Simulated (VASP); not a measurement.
# TiPd (Pm-3m) in VASP: further runs

TiPd is run at these levels: PBEsol; tasks: single point.

All numbers are computed with VASP 6.6.1; they aren't measurements. Logs are shortened: lines on timing, memory, paths and dates and some standing lists are left out, and cuts for length are marked.

## Step 1: The cell of the first run

The structure is cubic, space group Pm-3m (No. 221). Conventional cell: a = 3.151 Å, b = 3.151 Å, c = 3.151 Å, α = 90.00°, β = 90.00°, γ = 90.00°. Ti (site symmetry m-3m) has 8 Pd at 2.73 Å and 6 Ti at 3.15 Å within 3.6 Å. Pd (site symmetry m-3m) has 8 Ti at 2.73 Å and 6 Pd at 3.15 Å within 3.6 Å.

## Step 2: Single point, PBEsol

Input file INCAR:

```
ALGO     = Normal         # electronic algorithm
EDIFF    = 1E-6           # SCF threshold, eV
ENCUT    = 520            # plane-wave cutoff, eV
GGA      = PS             # functional
ISIF     = 2              # what is computed and relaxed
ISMEAR   = -1             # smearing method
LASPH    = True           # aspherical terms in the spheres
LCHARG   = False          # write CHGCAR
LREAL    = False          # projectors in reciprocal space
LWAVE    = False          # write WAVECAR
NBANDS   = 18             # bands
NELM     = 80             # most SCF steps
PREC     = Accurate       # precision mode
SIGMA    = 0.15           # smearing width, eV
```

Input file KPOINTS:

```
k-points
0
Gamma
  9 9 9
```

Input file POSCAR:

```
TiPd
1.0
    3.1514782842      0.0000000000      0.0000000000
    0.0000000000      3.1514782842      0.0000000000
    0.0000000000      0.0000000000      3.1514782842
Ti Pd
1 1
Direct
    0.5000000000      0.5000000000      0.5000000000
    0.0000000000      0.0000000000      0.0000000000
```

Potentials or basis: VASP PAW PBE potentials, release 64 (Ti_sv, Pd).

Started as:

```console
$ cat potpaw_PBE.64/Ti_sv/POTCAR potpaw_PBE.64/Pd/POTCAR > POTCAR
$ mpirun -np 1 vasp_std > vasp.out
```

OUTCAR:

```text
EDIFF = 1E-6
   ENCUT = 520
   GGA = PS
   ISIF = 2
   ISMEAR = -1
   LASPH = True
   LREAL = False
   NELM = 80
   PREC = Accurate

 ion  position               nearest neighbor table
   1  0.500  0.500  0.500-   2 2.73   2 2.73   2 2.73   2 2.73   2 2.73   2 2.73   2 2.73   2 2.73

   2  0.000  0.000  0.000-   1 2.73   1 2.73   1 2.73   1 2.73   1 2.73   1 2.73   1 2.73   1 2.73

  LATTYP: Found a simple cubic cell.
 ALAT       =     3.1514782842

  Lattice vectors:

 A1 = (   3.1514782842,   0.0000000000,   0.0000000000)
 A2 = (   0.0000000000,   3.1514782842,   0.0000000000)
 A3 = (   0.0000000000,   0.0000000000,   3.1514782842)

Analysis of symmetry for initial positions (statically):
=====================================================================
 Subroutine PRICEL returns:
 Original cell was already a primitive cell.

 Routine SETGRP: Setting up the symmetry group for a
 simple cubic supercell.

 Subroutine GETGRP returns: Found 48 space group operations
 (whereof 48 operations were pure point group operations)
 out of a pool of 48 trial point group operations.

The static configuration has the point symmetry O_h .

Analysis of symmetry for dynamics (positions and initial velocities):
=====================================================================
 Subroutine PRICEL returns:
 Original cell was already a primitive cell.

 Routine SETGRP: Setting up the symmetry group for a
 simple cubic supercell.

 Subroutine GETGRP returns: Found 48 space group operations
 (whereof 48 operations were pure point group operations)
 out of a pool of 48 trial point group operations.

The dynamic configuration has the point symmetry O_h .

 Subroutine INISYM returns: Found 48 space group operations
 (whereof 48 operations are pure point group operations),
 and found     1 'primitive' translations

----------------------------------------------------------------------------------------

                                     Primitive cell

  volume of cell :      31.2999

  direct lattice vectors                    reciprocal lattice vectors
     3.151478284  0.000000000  0.000000000     0.317311404  0.000000000  0.000000000
     0.000000000  3.151478284  0.000000000     0.000000000  0.317311404  0.000000000
     0.000000000  0.000000000  3.151478284     0.000000000  0.000000000  0.317311404

[... 73 lines left out ...]
 SYSTEM =  unknown system
   PREC   = accura    normal or accurate (medium, high low for compatibility)
   ISTART =      0    job   : 0-new  1-cont  2-samecut
   ICHARG =      2    charge: 1-file 2-atom 10-const
   ISPIN  =      1    spin polarized calculation?
   LNONCOLLINEAR =      F non collinear calculations
   LSORBIT =      F    spin-orbit coupling
   LASPH  =      T    aspherical Exc in radial PAW
   ENCUT  =  520.0 eV  38.22 Ry    6.18 a.u.   5.86  5.86  5.86*2*pi/ulx,y,z
   NELM   =     80;   NELMIN=  2; NELMDL= -5     # of ELM steps
   EDIFF  = 0.1E-05   stopping-criterion for ELM
   LREAL  =      F    real-space projection
   EDIFFG = 0.1E-04   stopping-criterion for IOM
   NSW    =      0    number of steps for IOM
   IBRION =     -1    ionic relax: 0-MD 1-quasi-New 2-CG
   NFREE  =      0    steps in history (QN), initial steepest desc. (CG)
   ISIF   =      2    stress and relaxation
   ISYM   =      2    0-nonsym 1-usesym 2-fastsym
   POTIM  = 0.5000    time-step for ionic-motion
   TEBEG  =    0.0;   TEEND  =   0.0 temperature during run
   PSTRESS=    0.0 pullay stress
   NELECT =      22.0000    total number of electrons
   NUPDOWN=      -1.0000    fix difference up-down
   EMIN   =  10.00;   EMAX   =-10.00  energy-range for DOS
   EFERMI =   0.00;   METHOD = LEGACY
   ISMEAR =    -1;   SIGMA  =   0.15  broadening in eV -4-tet -1-fermi 0-gaus
   EFERMI_NEDOS =   21; number of points for ismear=-14 and -15
   IALGO  =     38    algorithm
   IMIX   =      4    mixing-type and parameters
     AMIX     =   0.40;   BMIX     =  1.00
     AMIX_MAG =   1.60;   BMIX_MAG =  1.00
  volume/ion in A,a.u.               =      15.65       105.61
  Fermi-wavevector in a.u.,A,eV,Ry     =   1.455576  2.750639 28.826664  2.118700
  Thomas-Fermi vector in A             =   2.572594
   LORBIT       =      0    0 simple, 1 ext, 2 COOP (PROOUT), +10 PAW based schemes
   GGA     = PS    functional components
   LHFCALC =     F    Hartree Fock is set to
   AEXX    =    0.0000 exact exchange contribution
   IVDW    =     0    specifies the selected vdW correction
   LEPSILON=     F    determine dielectric tensor
   LRPA    =     F    only Hartree local field effects (RPA)
 non-spin polarized calculation
  energy-cutoff  :      520.00
  volume of cell :       31.30
 maximum number of plane-waves:       861
 NGX is ok and might be reduce to    24
   NGX = 11   NGY = 11   NGZ = 11

 number of electron      22.0000000 magnetization

 Free energy of the ion-electron system (eV)
  ---------------------------------------------------
  ext. energy  EPLUGINS =         0.00000000
  ---------------------------------------------------
  free energy    TOTEN  =       -15.36509678 eV

  energy without entropy =      -15.14763126  energy(sigma->0) =      -15.25636402

 E-fermi :   9.8661     XC(G=0): -12.5937

 val. band max:        9.8610004768   @ k =   0.4444   0.2222   0.0000
 cond. band min:       9.8781951217   @ k =   0.4444   0.3333   0.2222
 fundamental gap:      0.0171946449
 Fermi energy:         9.8661418550

 k-point     1 :       0.0000    0.0000    0.0000
  band No.  band energies     occupation
      1     -47.3633      2.00000
      2     -23.6130      2.00000
      3     -23.6130      2.00000
      4     -23.6130      2.00000
      5       2.4014      2.00000
      6       4.5923      2.00000
[... 481 lines left out ...]
      5       4.7848      2.00000
      6       5.0737      2.00000
[... 10 lines left out ...]
     17      18.0674      0.00000
     18      19.6398      0.00000

 [... further k-points ...]
[... 5 lines left out ...]
  --------------------------------------------------------------------------------------
  -------------------------------------------------------------------------------------
  Total       -0.5092932     -0.5092932     -0.5092932     -0.0000000      0.0000000     -0.0000000
  in kB      -26.0696658    -26.0696658    -26.0696658     -0.0000000      0.0000000     -0.0000000
  external PRESSURE =     -26.0696658 kB  Pullay stress =       0.0000000 kB

 VOLUME and BASIS-vectors are now :
 -----------------------------------------------------------------------------
  energy-cutoff  :      520.00
  volume of cell :       31.30
      direct lattice vectors                 reciprocal lattice vectors
     3.151478284  0.000000000  0.000000000     0.317311404  0.000000000  0.000000000
     0.000000000  3.151478284  0.000000000     0.000000000  0.317311404  0.000000000
     0.000000000  0.000000000  3.151478284     0.000000000  0.000000000  0.317311404

 POSITION                                       TOTAL-FORCE (eV/Angst)
 -----------------------------------------------------------------------------------
      1.57574      1.57574      1.57574         0.000000      0.000000      0.000000
      0.00000      0.00000      0.00000         0.000000      0.000000      0.000000
 -----------------------------------------------------------------------------------
    total drift:                                0.000000      0.000000     -0.000000

  FREE ENERGIE OF THE ION-ELECTRON SYSTEM (eV)
  ---------------------------------------------------
  free  energy   TOTEN  =       -15.3650967829 eV

  energy  without entropy=      -15.1476312593  energy(sigma->0) =      -15.25636402
```

stdout:

```text
POSCAR found type information on POSCAR TiPd
 POSCAR found :  2 types and       2 ions
 scaLAPACK will be used
 -----------------------------------------------------------------------------
|                                                                             |
|                                                                             |
|     You enforced a specific xc type in the INCAR file but a different       |
|     I HOPE YOU KNOW WHAT YOU ARE DOING!                                     |
|                                                                             |
 -----------------------------------------------------------------------------

 LDA part: xc-table for (Slater+PW92), standard interpolation
 POSCAR, INCAR and KPOINTS ok, starting setup
 FFT: planning ... GRIDC
 FFT: planning ... GRID_SOFT
 FFT: planning ... GRID
 WAVECAR not read
 entering main loop
```

Wall time 9.5 s (1 thread of Intel Xeon 6975P-C, shared host); peak memory 0.15 GiB.

What came out:

| Item | Value |
| --- | --- |
| Free energy | -15.3651 eV |
| Pressure | -2.6 GPa |
| Band gap on the k mesh | zero (band 11 reaches 10.35 eV, above the bottom of band 12 at 8.61 eV) |

Caveat: the PAW data sets were made with another functional, which shifts forces and pressure a little.

## Step 3: Single point, PBEsol

This run uses another cell than the first one, of 16.08 Å³/atom, 1.027 times its volume.

Input file INCAR:

```
SYSTEM = TiPd
ALGO = Normal
EDIFF = 1E-6
ENCUT = 520
GGA = PS
ISIF = 2
ISMEAR = -1
LASPH = .True.
LCHARG = .False.
LREAL = .False.
LWAVE = .False.
NBANDS = 18
NELM = 80
PREC = Accurate
SIGMA = 0.15
```

Input file KPOINTS:

```
k-points
0
Gamma
  9 9 9
  0 0 0
```

Input file POSCAR:

```
TiPd
1.0
    3.1800000000      0.0000000000      0.0000000000
    0.0000000000      3.1800000000      0.0000000000
    0.0000000000      0.0000000000      3.1800000000
Ti Pd
1 1
Direct
    0.5000000000      0.5000000000      0.5000000000
    0.0000000000      0.0000000000      0.0000000000
```

Potentials or basis: VASP PAW PBE potentials, release 64 (Ti_sv, Pd).

Started as:

```console
$ cat potpaw_PBE.64/Ti_sv/POTCAR potpaw_PBE.64/Pd/POTCAR > POTCAR
$ mpirun -np 1 vasp_std > vasp.out
```

OUTCAR:

```text
SYSTEM = TiPd
   EDIFF = 1E-6
   ENCUT = 520
   GGA = PS
   ISIF = 2
   ISMEAR = -1
   LASPH = .True.
   LREAL = .False.
   NELM = 80
   PREC = Accurate

 ion  position               nearest neighbor table
   1  0.500  0.500  0.500-   2 2.75   2 2.75   2 2.75   2 2.75   2 2.75   2 2.75   2 2.75   2 2.75

   2  0.000  0.000  0.000-   1 2.75   1 2.75   1 2.75   1 2.75   1 2.75   1 2.75   1 2.75   1 2.75

  LATTYP: Found a simple cubic cell.
 ALAT       =     3.1800000000

  Lattice vectors:

 A1 = (   3.1800000000,   0.0000000000,   0.0000000000)
 A2 = (   0.0000000000,   3.1800000000,   0.0000000000)
 A3 = (   0.0000000000,   0.0000000000,   3.1800000000)

Analysis of symmetry for initial positions (statically):
=====================================================================
 Subroutine PRICEL returns:
 Original cell was already a primitive cell.

 Routine SETGRP: Setting up the symmetry group for a
 simple cubic supercell.

 Subroutine GETGRP returns: Found 48 space group operations
 (whereof 48 operations were pure point group operations)
 out of a pool of 48 trial point group operations.

The static configuration has the point symmetry O_h .

Analysis of symmetry for dynamics (positions and initial velocities):
=====================================================================
 Subroutine PRICEL returns:
 Original cell was already a primitive cell.

 Routine SETGRP: Setting up the symmetry group for a
 simple cubic supercell.

 Subroutine GETGRP returns: Found 48 space group operations
 (whereof 48 operations were pure point group operations)
 out of a pool of 48 trial point group operations.

The dynamic configuration has the point symmetry O_h .

 Subroutine INISYM returns: Found 48 space group operations
[... 104 lines left out ...]
   ISYM   =      2    0-nonsym 1-usesym 2-fastsym
   POTIM  = 0.5000    time-step for ionic-motion
   TEBEG  =    0.0;   TEEND  =   0.0 temperature during run
   PSTRESS=    0.0 pullay stress
   NELECT =      22.0000    total number of electrons
   NUPDOWN=      -1.0000    fix difference up-down
   EMIN   =  10.00;   EMAX   =-10.00  energy-range for DOS
   EFERMI =   0.00;   METHOD = LEGACY
   ISMEAR =    -1;   SIGMA  =   0.15  broadening in eV -4-tet -1-fermi 0-gaus
   EFERMI_NEDOS =   21; number of points for ismear=-14 and -15
   IALGO  =     38    algorithm
   IMIX   =      4    mixing-type and parameters
     AMIX     =   0.40;   BMIX     =  1.00
     AMIX_MAG =   1.60;   BMIX_MAG =  1.00
  volume/ion in A,a.u.               =      16.08       108.50
  Fermi-wavevector in a.u.,A,eV,Ry     =   1.442520  2.725968 28.311885  2.080865
  Thomas-Fermi vector in A             =   2.561031
   LORBIT       =      0    0 simple, 1 ext, 2 COOP (PROOUT), +10 PAW based schemes
   GGA     = PS    functional components
   LHFCALC =     F    Hartree Fock is set to
   AEXX    =    0.0000 exact exchange contribution
   IVDW    =     0    specifies the selected vdW correction
   LEPSILON=     F    determine dielectric tensor
   LRPA    =     F    only Hartree local field effects (RPA)
 non-spin polarized calculation
  energy-cutoff  :      520.00
  volume of cell :       32.16
 maximum number of plane-waves:       883
 NGX is ok and might be reduce to    24
   NGX = 11   NGY = 11   NGZ = 11

 number of electron      21.9999991 magnetization

 Free energy of the ion-electron system (eV)
  ---------------------------------------------------
  ext. energy  EPLUGINS =         0.00000000
  ---------------------------------------------------
  free energy    TOTEN  =       -15.34069797 eV

  energy without entropy =      -15.11755520  energy(sigma->0) =      -15.22912658

 E-fermi :   9.4865     XC(G=0): -12.4441

 val. band max:        9.4787147186   @ k =   0.2222   0.0000   0.0000
 cond. band min:       9.4970754016   @ k =   0.4444   0.2222   0.0000
 fundamental gap:      0.0183606830
 Fermi energy:         9.4865329945

 k-point     1 :       0.0000    0.0000    0.0000
  band No.  band energies     occupation
      1     -47.7858      2.00000
      2     -24.0371      2.00000
      3     -24.0371      2.00000
      4     -24.0371      2.00000
      5       2.1677      2.00000
      6       4.4014      2.00000
[... 481 lines left out ...]
      5       4.5565      2.00000
      6       4.8505      2.00000
[... 10 lines left out ...]
     17      17.4463      0.00000
     18      18.9923      0.00000

 [... further k-points ...]
[... 5 lines left out ...]
  --------------------------------------------------------------------------------------
  -------------------------------------------------------------------------------------
  Total       -1.3213131     -1.3213131     -1.3213131     -0.0000000      0.0000000     -0.0000000
  in kB      -65.8316835    -65.8316835    -65.8316835     -0.0000000      0.0000000     -0.0000000
  external PRESSURE =     -65.8316835 kB  Pullay stress =       0.0000000 kB

 VOLUME and BASIS-vectors are now :
 -----------------------------------------------------------------------------
  energy-cutoff  :      520.00
  volume of cell :       32.16
      direct lattice vectors                 reciprocal lattice vectors
     3.180000000  0.000000000  0.000000000     0.314465409  0.000000000  0.000000000
     0.000000000  3.180000000  0.000000000     0.000000000  0.314465409  0.000000000
     0.000000000  0.000000000  3.180000000     0.000000000  0.000000000  0.314465409

 POSITION                                       TOTAL-FORCE (eV/Angst)
 -----------------------------------------------------------------------------------
      1.59000      1.59000      1.59000         0.000000      0.000000      0.000000
      0.00000      0.00000      0.00000         0.000000      0.000000      0.000000
 -----------------------------------------------------------------------------------
    total drift:                                0.000000      0.000000     -0.000000

  FREE ENERGIE OF THE ION-ELECTRON SYSTEM (eV)
  ---------------------------------------------------
  free  energy   TOTEN  =       -15.3406979686 eV

  energy  without entropy=      -15.1175551998  energy(sigma->0) =      -15.22912658
```

stdout:

```text
POSCAR found type information on POSCAR TiPd
 POSCAR found :  2 types and       2 ions
 scaLAPACK will be used
 -----------------------------------------------------------------------------
|                                                                             |
|                                                                             |
|     You enforced a specific xc type in the INCAR file but a different       |
|     I HOPE YOU KNOW WHAT YOU ARE DOING!                                     |
|                                                                             |
 -----------------------------------------------------------------------------

 LDA part: xc-table for (Slater+PW92), standard interpolation
 POSCAR, INCAR and KPOINTS ok, starting setup
 FFT: planning ... GRIDC
 FFT: planning ... GRID_SOFT
 FFT: planning ... GRID
 WAVECAR not read
 entering main loop
```

Wall time 11 s (1 thread of Intel Xeon 6975P-C, shared host); peak memory 0.15 GiB.

Results:

| Quantity | Value |
| --- | --- |
| Free energy | -15.3407 eV |
| Pressure | -6.6 GPa |
| Band gap on the k mesh | zero (band 11 reaches 9.96 eV, above the bottom of band 12 at 8.27 eV) |

Caveat: the PAW data sets were made with another functional, which shifts forces and pressure a little.

[end of part 1 of 2]
